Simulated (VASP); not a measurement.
# Cs16Br16F (a cell with a defect) in VASP: single point with PBE

Aim: the single point of Cs16Br16F (a cell with a defect) with PBE.

All numbers are computed with VASP 6.6.1; they aren't measurements. Logs are shortened: lines on timing, memory, paths and dates and some standing lists are left out, and cuts for length are marked.

**1. The cell of the first run**

The cell holds a defect, 33 atoms: a = 12.407 Å, b = 12.407 Å, c = 12.407 Å, α = 60.00°, β = 60.00°, γ = 60.00°.

**2. Single point, PBE, collinear spin**

Contents of INCAR:

```
SYSTEM = Cs16Br16F
PREC = Accurate ; ENCUT = 520
EDIFF = 1E-6 ; ISMEAR = 0
SIGMA = 0.01 ; LREAL = Auto
LASPH = .True. ; NELM = 150
ALGO = Normal ; ISIF = 2
LWAVE = .False. ; LCHARG = .False.
ISPIN = 2 ; MAGMOM = 0 0 0 0 0 0 0 0 0 0 0.01 0 0 0 0 0.01 0.01 0.01 0 0.01 0 0 0 0.03 0 0.01 0 0 0 0.03 0.37 0.01 0.35
LORBIT = 11 ; NUPDOWN = 1.0
GGA = PE ; NBANDS = 158
```

Contents of KPOINTS:

```
regular mesh
0
Gamma
  1 1 1
  0 0 0
```

Contents of POSCAR:

```
Cs16Br16F
1.0
    0.0000000000      8.7729363600      8.7729363600
    8.7729363600      0.0000000000      8.7729363600
    8.7729363600      8.7729363600      0.0000000000
Cs Br F
16 16 1
Direct
    0.0034188097     -0.0036761922     -0.0076558175
    0.2505903850      0.2435116832      0.2500835991
    0.0034667412     -0.0036568714      0.5016036045
    0.2506049753      0.2434532080      0.7495111363
    0.0002960810      0.4937878633     -0.0002160622
    0.2580624556      0.7417238919      0.2469408658
    0.0215415902      0.4858163590      0.4931739867
    0.2652622685      0.7346498066      0.7469380526
    0.5009121598     -0.0068152210     -0.0002002180
    0.7487956974      0.2509724122      0.2469754608
    0.4929168892      0.0144620336      0.4931457750
    0.7416933434      0.2582623887      0.7468993540
    0.5034904870      0.4964484890     -0.0148544335
    0.7572067923      0.7501207954      0.2288669287
    0.5034546951      0.4964367483      0.5087159894
    0.7572285068      0.7501763640      0.7574440561
    0.1175778505      0.1105119153      0.1328171039
    0.3807878985      0.3737053212      0.3696184341
    0.1268723440      0.1198027612      0.6235151807
    0.3549069972      0.3478015085      0.8954813050
    0.1297720573      0.6212739699      0.1206251769
    0.3806686682      0.8703097443      0.3729926749
    0.1297943417      0.6212708353      0.6220288483
    0.3806625699      0.8703234797      0.8697377009
    0.6283660081      0.1227022465      0.1205969081
    0.8773749956      0.3735940699      0.3730088611
    0.6283709096      0.1227130753      0.6220314130
    0.8773999017      0.3735809044      0.8697256183
    0.6268817274      0.6197924249      0.1235108127
    0.8695387937      0.8624518849      0.3808621610
    0.6779288320      0.6708712179      0.5724633457
    0.8807885049      0.8736906533      0.8696157349
    0.5328545436      0.5258938183      0.7175499447
```

Potentials or basis: VASP PAW PBE potentials, release 64 (Cs_sv, Br, F).

Launch:

```console
> cat potpaw_PBE.64/Cs_sv/POTCAR potpaw_PBE.64/Br/POTCAR potpaw_PBE.64/F/POTCAR > POTCAR
> mpirun -np 1 vasp_gam > vasp.out
```

OUTCAR:

```text
SYSTEM = Cs16Br16F
   PREC = Accurate
   ENCUT = 520
   EDIFF = 1E-6
   ISMEAR = 0
   LREAL = Auto
   LASPH = .True.
   NELM = 150
   ISIF = 2
   ISPIN = 2
   LORBIT = 11
   NUPDOWN = 1.0
   GGA = PE

 ion  position               nearest neighbor table
   1  0.003  0.996  0.992-
   2  0.251  0.244  0.250-
   3  0.003  0.996  0.502-
   4  0.251  0.243  0.750-
   5  0.000  0.494  1.000-
   6  0.258  0.742  0.247-
[... 25 lines left out ...]
  32  0.881  0.874  0.870-
  33  0.533  0.526  0.718-

  LATTYP: Found a face centered cubic cell.
 ALAT       =    17.5458727200

  Lattice vectors:

 A1 = (   0.0000000000,   8.7729363600,   8.7729363600)
 A2 = (   8.7729363600,   0.0000000000,   8.7729363600)
 A3 = (   8.7729363600,   8.7729363600,   0.0000000000)

Analysis of symmetry for initial positions (statically):
=====================================================================
 Subroutine PRICEL returns:
 Original cell was already a primitive cell.

 Routine SETGRP: Setting up the symmetry group for a
 face centered cubic supercell.

 Subroutine GETGRP returns: Found  1 space group operations
 (whereof  1 operations were pure point group operations)
 out of a pool of 48 trial point group operations.

The static configuration has the point symmetry C_1 .

Analysis of symmetry for dynamics (positions and initial velocities):
=====================================================================
 Subroutine PRICEL returns:
 Original cell was already a primitive cell.

 Routine SETGRP: Setting up the symmetry group for a
 face centered cubic supercell.

 Subroutine GETGRP returns: Found  1 space group operations
 (whereof  1 operations were pure point group operations)
 out of a pool of 48 trial point group operations.

The dynamic configuration has the point symmetry C_1 .

Analysis of structural, dynamic, and magnetic symmetry:
=====================================================================
 Subroutine PRICEL returns:
 Original cell was already a primitive cell.

 Routine SETGRP: Setting up the symmetry group for a
 face centered cubic supercell.

 Subroutine GETGRP returns: Found  1 space group operations
 (whereof  1 operations were pure point group operations)
 out of a pool of 48 trial point group operations.

The overall configuration has the point symmetry C_1 .

 Subroutine INISYM returns: Found  1 space group operations
 (whereof  1 operations are pure point group operations),
 and found     1 'primitive' translations

----------------------------------------------------------------------------------------

                                     Primitive cell

  volume of cell :    1350.4078

  direct lattice vectors                    reciprocal lattice vectors
     0.000000000  8.772936360  8.772936360    -0.056993460  0.056993460  0.056993460
     8.772936360  0.000000000  8.772936360     0.056993460 -0.056993460  0.056993460
     8.772936360  8.772936360  0.000000000     0.056993460  0.056993460 -0.056993460

  length of vectors
    12.406805582 12.406805582 12.406805582     0.098715569  0.098715569  0.098715569

  position of ions in fractional coordinates (direct lattice)
     0.003418810  0.996323808  0.992344182
     0.250590385  0.243511683  0.250083599
     0.003466741  0.996343129  0.501603604
     0.250604975  0.243453208  0.749511136
     0.000296081  0.493787863  0.999783938
     0.258062456  0.741723892  0.246940866
[... 25 lines left out ...]
     0.880788505  0.873690653  0.869615735
     0.532854544  0.525893818  0.717549945

  ion indices of the primitive-cell ions
   primitive index   ion index
                 1           1
                 2           2
                 3           3
                 4           4
                 5           5
                 6           6
[... 25 lines left out ...]
                32          32
                33          33

----------------------------------------------------------------------------------------

 KPOINTS: regular mesh

Automatic generation of k-mesh.
 Grid dimensions read from file:
 generate k-points for:    1    1    1

 Generating k-lattice:

  Cartesian coordinates                     Fractional coordinates (reciprocal lattice)
    -0.056993460  0.056993460  0.056993460     1.000000000  0.000000000  0.000000000
     0.056993460 -0.056993460  0.056993460     0.000000000  1.000000000  0.000000000
     0.056993460  0.056993460 -0.056993460     0.000000000  0.000000000  1.000000000

  Length of vectors
     0.098715569  0.098715569  0.098715569

  Shift w.r.t. Gamma in fractional coordinates (k-lattice)
     0.000000000  0.000000000  0.000000000

 Subroutine IBZKPT returns following result:
 ===========================================

 Found      1 irreducible k-points:

 Following reciprocal coordinates:
            Coordinates               Weight
  0.000000  0.000000  0.000000      1.000000
   k-points           NKPTS =      1   k-points in BZ     NKDIM =      1   number of bands    NBANDS=    158
   number of dos      NEDOS =    301   number of ions     NIONS =     33
   total plane-waves  NPLWV = 884736
   dimension x,y,z NGX =    96 NGY =   96 NGZ =   96
   dimension x,y,z NGXF=   192 NGYF=  192 NGZF=  192
   ions per type =              16  16   1
   NGX,Y,Z   is equivalent  to a cutoff of  12.86, 12.86, 12.86 a.u.
   NGXF,Y,Z  is equivalent  to a cutoff of  25.73, 25.73, 25.73 a.u.
 SYSTEM =  Cs16Br16F
   PREC   = accura    normal or accurate (medium, high low for compatibility)
   ISTART =      0    job   : 0-new  1-cont  2-samecut
   ICHARG =      2    charge: 1-file 2-atom 10-const
   ISPIN  =      2    spin polarized calculation?
   LNONCOLLINEAR =      F non collinear calculations
   LSORBIT =      F    spin-orbit coupling
   LASPH  =      T    aspherical Exc in radial PAW
   ENCUT  =  520.0 eV  38.22 Ry    6.18 a.u.  23.07 23.07 23.07*2*pi/ulx,y,z
   NELM   =    150;   NELMIN=  2; NELMDL= -5     # of ELM steps
   EDIFF  = 0.1E-05   stopping-criterion for ELM
   LREAL  =      T    real-space projection
   EDIFFG = 0.1E-04   stopping-criterion for IOM
   NSW    =      0    number of steps for IOM
   IBRION =     -1    ionic relax: 0-MD 1-quasi-New 2-CG
   NFREE  =      0    steps in history (QN), initial steepest desc. (CG)
   ISIF   =      2    stress and relaxation
   ISYM   =      2    0-nonsym 1-usesym 2-fastsym
   POTIM  = 0.5000    time-step for ionic-motion
   TEBEG  =    0.0;   TEEND  =   0.0 temperature during run
   PSTRESS=    0.0 pullay stress
   NELECT =     263.0000    total number of electrons
   NUPDOWN=       1.0000    fix difference up-down
   EMIN   =  10.00;   EMAX   =-10.00  energy-range for DOS
   EFERMI =   0.00;   METHOD = LEGACY
   ISMEAR =     0;   SIGMA  =   0.01  broadening in eV -4-tet -1-fermi 0-gaus
   EFERMI_NEDOS =   21; number of points for ismear=-14 and -15
   IALGO  =     38    algorithm
   IMIX   =      4    mixing-type and parameters
     AMIX     =   0.40;   BMIX     =  1.00
     AMIX_MAG =   1.60;   BMIX_MAG =  1.00
  volume/ion in A,a.u.               =      40.92       276.15
  Fermi-wavevector in a.u.,A,eV,Ry     =   0.948939  1.793235 12.251853  0.900486
  Thomas-Fermi vector in A             =   2.077175
   LORBIT       =     11    0 simple, 1 ext, 2 COOP (PROOUT), +10 PAW based schemes
   GGA     = PE    functional components
   LHFCALC =     F    Hartree Fock is set to
   AEXX    =    0.0000 exact exchange contribution
   IVDW    =     0    specifies the selected vdW correction
   LEPSILON=     F    determine dielectric tensor
   LRPA    =     F    only Hartree local field effects (RPA)
 spin polarized calculation
 Gauss-broadening in eV      SIGMA  =   0.01
  energy-cutoff  :      520.00
  volume of cell :     1350.41
 maximum number of plane-waves:     18163
 NGX is ok and might be reduce to    96
   NGX = 47   NGY = 47   NGZ = 47

 number of electron     262.9999992 magnetization       0.9999721

 Free energy of the ion-electron system (eV)
  ---------------------------------------------------
  ext. energy  EPLUGINS =         0.00000000
  ---------------------------------------------------
  free energy    TOTEN  =       -99.04645179 eV

  energy without entropy =      -99.04645179  energy(sigma->0) =      -99.04645179

 E-fermi :  -0.5207     XC(G=0):  -7.8044

 val. band max:       -0.3028505013   @ k =   0.0000   0.0000   0.0000
 cond. band min:       0.3254232907   @ k =   0.0000   0.0000   0.0000
 fundamental gap:      0.6282737920
 Fermi energy:        -0.2189422965

 spin component 1

 k-point     1 :       0.0000    0.0000    0.0000
  band No.  band energies     occupation
      1     -21.1004      1.00000
      2     -20.4722      1.00000
      3     -20.4457      1.00000
      4     -20.4456      1.00000
      5     -20.4358      1.00000
      6     -20.4322      1.00000
[... 135 lines left out ...]
    142       5.3122      0.00000
    143       5.3123      0.00000
 Fermi energy:        -0.5206769854

 spin component 2

 k-point     1 :       0.0000    0.0000    0.0000
  band No.  band energies     occupation
      1     -20.7215      1.00000
      2     -20.4713      1.00000
      3     -20.4456      1.00000
      4     -20.4455      1.00000
      5     -20.4353      1.00000
      6     -20.4322      1.00000
[... 135 lines left out ...]
    142       5.3125      0.00000
    143       5.3153      0.00000
 [bands above 143 left out]

------------------------ aborting loop because EDIFF is reached ----------------------------------------

  FORCE on cell =-STRESS in cart. coord.  units (eV):
  Direction    XX          YY          ZZ          XY          YZ          ZX
  --------------------------------------------------------------------------------------
  -------------------------------------------------------------------------------------
  Total        2.6201286      2.5971956      3.5039813     -0.0008086     -0.0018012     -0.0049878
  in kB        3.1086245      3.0814158      4.1572624     -0.0009593     -0.0021370     -0.0059177
  external PRESSURE =       3.4491009 kB  Pullay stress =       0.0000000 kB

 VOLUME and BASIS-vectors are now :
 -----------------------------------------------------------------------------
  energy-cutoff  :      520.00
  volume of cell :     1350.41
      direct lattice vectors                 reciprocal lattice vectors
     0.000000000  8.772936360  8.772936360    -0.056993460  0.056993460  0.056993460
     8.772936360  0.000000000  8.772936360     0.056993460 -0.056993460  0.056993460
     8.772936360  8.772936360  0.000000000     0.056993460  0.056993460 -0.056993460

 POSITION                                       TOTAL-FORCE (eV/Angst)
 -----------------------------------------------------------------------------------
     17.44646      8.73577      8.77068        -0.001614     -0.000715      0.000289
      4.33028      4.39238      4.33473        -0.000278      0.000801     -0.000479
     13.14139      4.43095      8.77127        -0.000507      0.000309     -0.000120
      8.71121      8.77395      4.33434        -0.001639     -0.001301     -0.000144
     13.10301      8.77364      4.33457        -0.000183     -0.001188     -0.000390
      8.67349      4.43036      8.77106        -0.001606      0.000259      0.000005
[... 25 lines left out ...]
     15.29392     15.35619     15.39193        -0.001488      0.000193      0.003022
     10.90865     10.96972      9.28833        -0.003345      0.002308      0.005603
 -----------------------------------------------------------------------------------
    total drift:                                0.040420      0.005534     -0.008756

  FREE ENERGIE OF THE ION-ELECTRON SYSTEM (eV)
  ---------------------------------------------------
  free  energy   TOTEN  =       -99.0464517871 eV

  energy  without entropy=      -99.0464517871  energy(sigma->0) =      -99.04645179

 total charge

# of ion       s       p       d       tot
------------------------------------------
    1        1.833   4.709   0.025   6.567
    2        1.834   4.709   0.026   6.569
    3        1.833   4.709   0.025   6.567
    4        1.834   4.709   0.026   6.569
    5        1.834   4.709   0.026   6.569
    6        1.833   4.709   0.025   6.567
[... 25 lines left out ...]
   32        1.601   3.282   0.002   4.885
   33        1.743   4.266   0.000   6.009
--------------------------------------------------
tot         56.722 131.912   0.453 189.087

 magnetization (x)

# of ion       s       p       d       tot
------------------------------------------
    1        0.000   0.000   0.000   0.000
    2        0.000   0.000   0.000   0.000
    3        0.000   0.000   0.000   0.000
    4        0.000   0.000   0.000   0.000
    5        0.000   0.000   0.000   0.000
    6        0.000   0.000   0.000   0.000
[... 25 lines left out ...]
   32        0.000   0.000  -0.000   0.000
   33        0.003   0.225   0.000   0.228
--------------------------------------------------
tot          0.027   0.784  -0.000   0.811
```

Run time: 19 min. Hardware: 1 thread of Intel Xeon Platinum 8259CL at 2.50GHz (Skylake/Cascade Lake), shared host; peak memory 2.1 GiB.

Results:

```yaml
Free_energy: -99.0465 eV
Pressure: 0.3 GPa
Largest_force: 0.010 eV/Å
Net_moment: 1.00 μB per cell
Site_moments: Cs +0.00, -0.00 (each value once); Br +0.02, +0.00, +0.05, -0.00, +0.14, +0.37 (each value once); F +0.23 μB
Valence_electrons_inside_the_program's_atomic_spheres: Cs 6.57; Br 4.88, 4.84, 4.80 (each value once); F 6.01
```

Forces in eV/Å, atoms in the order of the input:
```
Cs  -0.002 -0.001  0.000
Cs   0.000  0.001  0.000
Cs  -0.001  0.000  0.000
Cs  -0.002 -0.001  0.000
Cs   0.000 -0.001  0.000
Cs  -0.002  0.000  0.000
Cs  -0.003  0.002  0.001
Cs   0.004 -0.006  0.000
Cs  -0.002  0.001  0.000
Cs   0.000 -0.001  0.000
Cs   0.001 -0.002  0.001
Cs  -0.008  0.006  0.000
Cs   0.004  0.006  0.000
Cs  -0.003 -0.002  0.001
Cs  -0.007 -0.006  0.000
Cs   0.001  0.002  0.001
Br   0.004  0.000  0.000
Br  -0.001  0.000  0.003
Br   0.002  0.001 -0.002
Br  -0.002  0.001  0.004
Br   0.005  0.001  0.001
Br   0.001  0.003 -0.003
Br   0.004  0.000 -0.002
Br  -0.002  0.000 -0.002
Br   0.004  0.001 -0.001
Br   0.002 -0.003  0.000
Br   0.004 -0.001  0.000
Br   0.002 -0.002 -0.002
Br   0.002  0.000 -0.002
Br   0.002 -0.002  0.001
Br  -0.001  0.000 -0.007
Br  -0.001  0.000  0.003
F   -0.003  0.002  0.006
```

Caveat: the k points lie up to 0.62 Å⁻¹ apart; spin-orbit coupling is left out, which moves the levels of the heavy elements; the total moment is fixed, so each spin has its own Fermi level and the state may be an excited one.
